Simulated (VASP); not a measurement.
# Al: single point with PBEsol

Slab: Al, a slab with vacuum.

```
Al
1.0
     2.83908    0.00000    0.00000
    -1.41954    2.45871    0.00000
     0.00000    0.00000   18.63619
Al
3
Direct
  0.66667 0.33333 0.37561
  0.33333 0.66667 0.49824
  0.00000 0.00000 0.62083
```

The slab is cut from a database's or a generator's crystal, which needn't be the stable form of the element.

The cell isn't the ideal one: clean slab, lower half held.

```
Program                : VASP 6.6.1
Task                   : single point
Functional             : PBEsol
Potentials or basis    : VASP PAW PBE potentials, release 64 (Al)
Cutoff                 : 520 eV
k mesh                 : 12 × 12 × 1
Occupations            : gaussian, width 0.1 eV
Spin                   : no spin polarisation
Dipole correction      : yes
Further INCAR settings : ALGO = Normal; EDIFF = 1e-07; NBANDS = 12
```

| Quantity | Value |
| --- | --- |
| Band gap on the k mesh | none (metal or under the smearing width) |

Forces on the atoms (eV/Å):
```
Al   0.000  0.000  0.000
Al   0.000  0.000 -0.002
Al   0.000  0.000  0.002
```

Levels at points of the mesh, in eV from the Fermi level:
```csv
k point,band 2,band 3,band 4,band 5,band 6,band 7
"(0.00, 0.00, 0.00)",-8.98,-6.23,-3.13,0.45,3.01,3.75
"(0.50, 0.00, 0.00)",-4.73,-3.35,-2.77,-0.38,-0.15,2.59
```

Run time: 39 s on 1 thread of Intel(R) Xeon(R) Platinum 8488C (Sapphire Rapids), with other jobs on the host, peak memory 0.25 GiB.

Caveat: the PAW data sets were made with another functional, which shifts forces and pressure a little.
